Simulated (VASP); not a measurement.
# LuSe (Fm-3m) in VASP: single point with r2SCAN

Aim: the single point of LuSe with r2SCAN.

Everything below comes from runs of VASP 6.6.1. Logs are shortened: lines on timing, memory, paths and dates and some standing lists are left out, and cuts for length are marked.

**1. The structure**

Symmetry: Fm-3m, No. 225, cubic system. The conventional cell has a = 5.576 Å, b = 5.576 Å, c = 5.576 Å, α = 90.00°, β = 90.00°, γ = 90.00°. Lu (site symmetry m-3m) is surrounded by 6 Se at 2.79 Å. Se (site symmetry m-3m) has 6 Lu at 2.79 Å as nearest neighbours.

**2. Single point, r2SCAN**

POSCAR reads:

```
LuSe
1.0
    0.0000000000      2.7880000000      2.7880000000
    2.7880000000      0.0000000000      2.7880000000
    2.7880000000      2.7880000000      0.0000000000
Lu Se
1 1
Direct
    0.0000000000      0.0000000000      0.0000000000
    0.5000000000      0.5000000000      0.5000000000
```

INCAR.step1 reads:

```
PREC = Accurate ; ENCUT = 520
ISMEAR = -1 ; SIGMA = 0.02
LREAL = False ; LASPH = True
NELM = 100 ; NBANDS = 22
GGA = PE ; ALGO = Normal
EDIFF = 1E-4 ; LWAVE = True
LCHARG = False
```

INCAR.step2 reads:

```
PREC = Accurate ; ENCUT = 520
EDIFF = 1E-6 ; ISMEAR = -1
SIGMA = 0.02 ; LREAL = False
LASPH = True ; NELM = 100
ALGO = Normal ; ISIF = 2
LWAVE = False ; LCHARG = False
METAGGA = R2SCAN ; LMIXTAU = True
NBANDS = 22 ; ISTART = 1
```

KPOINTS reads:

```
regular mesh
0
Gamma
  9 9 9
```

Potentials or basis: VASP PAW PBE potentials, release 64 (Lu, Se).

Command:

```console
cat potpaw_PBE.64/Lu/POTCAR potpaw_PBE.64/Se/POTCAR > POTCAR
cp INCAR.step1 INCAR
mpirun -np 1 vasp_std > vasp.out
cp INCAR.step2 INCAR
mpirun -np 1 vasp_std > vasp.out
```

OUTCAR:

```text
PREC = Accurate
   ENCUT = 520
   EDIFF = 1E-6
   ISMEAR = -1
   LREAL = False
   LASPH = True
   NELM = 100
   ISIF = 2
   METAGGA = R2SCAN
   ISTART = 1

 ion  position               nearest neighbor table
   1  0.000  0.000  0.000-   2 2.79   2 2.79   2 2.79   2 2.79   2 2.79   2 2.79
   2  0.500  0.500  0.500-   1 2.79   1 2.79   1 2.79   1 2.79   1 2.79   1 2.79

  LATTYP: Found a face centered cubic cell.
 ALAT       =     5.5760000000

  Lattice vectors:

 A1 = (   0.0000000000,   2.7880000000,   2.7880000000)
 A2 = (   2.7880000000,   0.0000000000,   2.7880000000)
 A3 = (   2.7880000000,   2.7880000000,   0.0000000000)

Analysis of symmetry for initial positions (statically):
=====================================================================
 Subroutine PRICEL returns:
 Original cell was already a primitive cell.

 Routine SETGRP: Setting up the symmetry group for a
 face centered cubic supercell.

 Subroutine GETGRP returns: Found 48 space group operations
 (whereof 48 operations were pure point group operations)
 out of a pool of 48 trial point group operations.

The static configuration has the point symmetry O_h .

Analysis of symmetry for dynamics (positions and initial velocities):
=====================================================================
 Subroutine PRICEL returns:
 Original cell was already a primitive cell.

 Routine SETGRP: Setting up the symmetry group for a
 face centered cubic supercell.

 Subroutine GETGRP returns: Found 48 space group operations
 (whereof 48 operations were pure point group operations)
 out of a pool of 48 trial point group operations.

The dynamic configuration has the point symmetry O_h .

 Subroutine INISYM returns: Found 48 space group operations
 (whereof 48 operations are pure point group operations),
 and found     1 'primitive' translations

----------------------------------------------------------------------------------------

                                     Primitive cell

  volume of cell :      43.3419

  direct lattice vectors                    reciprocal lattice vectors
     0.000000000  2.788000000  2.788000000    -0.179340029  0.179340029  0.179340029
     2.788000000  0.000000000  2.788000000     0.179340029 -0.179340029  0.179340029
     2.788000000  2.788000000  0.000000000     0.179340029  0.179340029 -0.179340029

  length of vectors
     3.942827412  3.942827412  3.942827412     0.310626042  0.310626042  0.310626042

  position of ions in fractional coordinates (direct lattice)
     0.000000000  0.000000000  0.000000000
     0.500000000  0.500000000  0.500000000

  ion indices of the primitive-cell ions
   primitive index   ion index
                 1           1
                 2           2

----------------------------------------------------------------------------------------

 KPOINTS: regular mesh

Automatic generation of k-mesh.
 Grid dimensions read from file:
 generate k-points for:    9    9    9

 Generating k-lattice:

  Cartesian coordinates                     Fractional coordinates (reciprocal lattice)
    -0.019926670  0.019926670  0.019926670     0.111111111  0.000000000  0.000000000
     0.019926670 -0.019926670  0.019926670     0.000000000  0.111111111  0.000000000
     0.019926670  0.019926670 -0.019926670     0.000000000  0.000000000  0.111111111

  Length of vectors
     0.034514005  0.034514005  0.034514005

  Shift w.r.t. Gamma in fractional coordinates (k-lattice)
     0.000000000  0.000000000  0.000000000

 Subroutine IBZKPT returns following result:
 ===========================================

 Found     35 irreducible k-points:

 Following reciprocal coordinates:
            Coordinates               Weight
  0.000000  0.000000  0.000000      1.000000
  0.111111  0.000000  0.000000      8.000000
  0.222222  0.000000  0.000000      8.000000
  0.333333  0.000000  0.000000      8.000000
  0.444444  0.000000  0.000000      8.000000
  0.111111  0.111111  0.000000      6.000000
[... 16 lines left out ...]
 -0.333333  0.333333  0.000000     12.000000
  0.444444  0.444444  0.000000      6.000000
 [... further k-points ...]
   k-points           NKPTS =     35   k-points in BZ     NKDIM =     35   number of bands    NBANDS=     22
   number of dos      NEDOS =    301   number of ions     NIONS =      2
   total plane-waves  NPLWV =  27000
   dimension x,y,z NGX =    30 NGY =   30 NGZ =   30
   dimension x,y,z NGXF=    60 NGYF=   60 NGZF=   60
   ions per type =               1   1
   NGX,Y,Z   is equivalent  to a cutoff of  12.65, 12.65, 12.65 a.u.
   NGXF,Y,Z  is equivalent  to a cutoff of  25.30, 25.30, 25.30 a.u.
 SYSTEM =  unknown system
   PREC   = accura    normal or accurate (medium, high low for compatibility)
   ISTART =      1    job   : 0-new  1-cont  2-samecut
   ICHARG =      0    charge: 1-file 2-atom 10-const
   ISPIN  =      1    spin polarized calculation?
   LNONCOLLINEAR =      F non collinear calculations
   LSORBIT =      F    spin-orbit coupling
   LASPH  =      T    aspherical Exc in radial PAW
   ENCUT  =  520.0 eV  38.22 Ry    6.18 a.u.   7.33  7.33  7.33*2*pi/ulx,y,z
   NELM   =    100;   NELMIN=  2; NELMDL=  0     # of ELM steps
   EDIFF  = 0.1E-05   stopping-criterion for ELM
   LREAL  =      F    real-space projection
   EDIFFG = 0.1E-04   stopping-criterion for IOM
   NSW    =      0    number of steps for IOM
   IBRION =     -1    ionic relax: 0-MD 1-quasi-New 2-CG
   NFREE  =      0    steps in history (QN), initial steepest desc. (CG)
   ISIF   =      2    stress and relaxation
   ISYM   =      2    0-nonsym 1-usesym 2-fastsym
   POTIM  = 0.5000    time-step for ionic-motion
   TEBEG  =    0.0;   TEEND  =   0.0 temperature during run
   PSTRESS=    0.0 pullay stress
   NELECT =      31.0000    total number of electrons
   NUPDOWN=      -1.0000    fix difference up-down
   EMIN   =  10.00;   EMAX   =-10.00  energy-range for DOS
   EFERMI =   0.00;   METHOD = LEGACY
   ISMEAR =    -1;   SIGMA  =   0.02  broadening in eV -4-tet -1-fermi 0-gaus
   EFERMI_NEDOS =   21; number of points for ismear=-14 and -15
   IALGO  =     38    algorithm
   IMIX   =      4    mixing-type and parameters
     AMIX     =   0.40;   BMIX     =  1.00
     AMIX_MAG =   1.60;   BMIX_MAG =  1.00
  volume/ion in A,a.u.               =      21.67       146.24
  Fermi-wavevector in a.u.,A,eV,Ry     =   1.464061  2.766675 29.163759  2.143476
  Thomas-Fermi vector in A             =   2.580082
   LORBIT       =      0    0 simple, 1 ext, 2 COOP (PROOUT), +10 PAW based schemes
   METAGGA = R2SCAN    functional components
   LHFCALC =     F    Hartree Fock is set to
   AEXX    =    0.0000 exact exchange contribution
   IVDW    =     0    specifies the selected vdW correction
   LEPSILON=     F    determine dielectric tensor
   LRPA    =     F    only Hartree local field effects (RPA)
 non-spin polarized calculation
  energy-cutoff  :      520.00
  volume of cell :       43.34
 maximum number of plane-waves:      1211
 NGX is ok and might be reduce to    30
   NGX = 15   NGY = 15   NGZ = 15

 number of electron      30.9999992 magnetization

 Free energy of the ion-electron system (eV)
  ---------------------------------------------------
  ext. energy  EPLUGINS =         0.00000000
  ---------------------------------------------------
  free energy    TOTEN  =       -55.90119691 eV

  energy without entropy =      -55.89874406  energy(sigma->0) =      -55.89997048

 E-fermi :   6.1256     XC(G=0): -11.8039

 val. band max:        6.1190205706   @ k =   0.1111   0.0000   0.0000
 cond. band min:       6.1323914471   @ k =   0.4444   0.2222   0.1111
 fundamental gap:      0.0133708765
 Fermi energy:         6.1256484454

 k-point     1 :       0.0000    0.0000    0.0000
  band No.  band energies     occupation
      1     -53.2488      2.00000
      2     -23.2682      2.00000
      3     -23.2681      2.00000
      4     -23.2681      2.00000
      5     -10.6862      2.00000
      6      -0.6405      2.00000
[... 14 lines left out ...]
     21       6.8070      0.00000
     22      13.0090      0.00000

 k-point     2 :       0.1111    0.0000    0.0000
  band No.  band energies     occupation
      1     -53.2481      2.00000
      2     -23.2915      2.00000
      3     -23.2698      2.00000
      4     -23.2697      2.00000
      5     -10.5539      2.00000
      6      -0.6655      2.00000
[... 14 lines left out ...]
     21       7.7061      0.00000
     22      13.5707      0.00000

 k-point     3 :       0.2222    0.0000    0.0000
  band No.  band energies     occupation
      1     -53.2466      2.00000
      2     -23.3498      2.00000
      3     -23.2738      2.00000
      4     -23.2738      2.00000
      5     -10.1983      2.00000
      6      -0.8000      2.00000
[... 14 lines left out ...]
     21       9.4605      0.00000
     22      14.2312      0.00000

 k-point     4 :       0.3333    0.0000    0.0000
  band No.  band energies     occupation
      1     -53.2448      2.00000
      2     -23.4147      2.00000
      3     -23.2784      2.00000
      4     -23.2783      2.00000
      5      -9.7467      2.00000
      6      -1.4098      2.00000
[... 14 lines left out ...]
     21      10.6055      0.00000
     22      13.8198      0.00000

 k-point     5 :       0.4444    0.0000    0.0000
  band No.  band energies     occupation
      1     -53.2436      2.00000
      2     -23.4563      2.00000
      3     -23.2814      2.00000
      4     -23.2813      2.00000
      5      -9.4131      2.00000
      6      -2.0681      2.00000
[... 417 lines left out ...]
 k-point    22 :      -0.4444    0.3333    0.0000
  band No.  band energies     occupation
      1     -53.2419      2.00000
      2     -23.4020      2.00000
      3     -23.3540      2.00000
      4     -23.3130      2.00000
      5      -9.5958      2.00000
      6      -0.8109      2.00000
[... 14 lines left out ...]
     21      10.5710      0.00000
     22      13.7127      0.00000

 k-point    23 :      -0.3333    0.3333    0.0000
  band No.  band energies     occupation
      1     -53.2421      2.00000
      2     -23.3916      2.00000
      3     -23.3735      2.00000
      4     -23.3010      2.00000
      5      -9.4995      2.00000
      6      -1.0726      2.00000
[... 14 lines left out ...]
     21      11.4298      0.00000
     22      13.7029      0.00000

 k-point    24 :       0.4444    0.4444    0.0000
  band No.  band energies     occupation
      1     -53.2419      2.00000
      2     -23.4124      2.00000
      3     -23.3262      2.00000
      4     -23.3261      2.00000
      5      -9.7619      2.00000
      6      -0.6442      2.00000
[... 14 lines left out ...]
     21      10.4536      0.00000
     22      14.8621      0.00000

 [... further k-points ...]

------------------------ aborting loop because EDIFF is reached ----------------------------------------

  FORCE on cell =-STRESS in cart. coord.  units (eV):
  Direction    XX          YY          ZZ          XY          YZ          ZX
  --------------------------------------------------------------------------------------
  -------------------------------------------------------------------------------------
  Total        0.5576604      0.5576604      0.5576604     -0.0000000      0.0000000     -0.0000000
  in kB       20.6144675     20.6144675     20.6144675     -0.0000000      0.0000000     -0.0000000
  external PRESSURE =      20.6144675 kB  Pullay stress =       0.0000000 kB

 VOLUME and BASIS-vectors are now :
 -----------------------------------------------------------------------------
  energy-cutoff  :      520.00
  volume of cell :       43.34
      direct lattice vectors                 reciprocal lattice vectors
     0.000000000  2.788000000  2.788000000    -0.179340029  0.179340029  0.179340029
     2.788000000  0.000000000  2.788000000     0.179340029 -0.179340029  0.179340029
     2.788000000  2.788000000  0.000000000     0.179340029  0.179340029 -0.179340029

 POSITION                                       TOTAL-FORCE (eV/Angst)
 -----------------------------------------------------------------------------------
      0.00000      0.00000      0.00000        -0.000000      0.000000      0.000000
      2.78800      2.78800      2.78800         0.000000     -0.000000      0.000000
 -----------------------------------------------------------------------------------
    total drift:                               -0.000000      0.000000      0.000000

  FREE ENERGIE OF THE ION-ELECTRON SYSTEM (eV)
  ---------------------------------------------------
  free  energy   TOTEN  =       -55.9011969091 eV

  energy  without entropy=      -55.8987440572  energy(sigma->0) =      -55.89997048
```

It took 92 s on 1 thread of Intel Xeon Platinum 8559C (Emerald Rapids), shared host; peak memory 0.2 GiB.

What came out:

| Item | Value |
| --- | --- |
| Free energy | -55.9012 eV |
| Pressure | 2.1 GPa |
| Band gap on the k mesh | none (metal or under the smearing width) |

Caveat: the PAW data sets were made with another functional, which shifts forces and pressure a little. The run has no spin-orbit coupling, so splittings on Lu are missing.
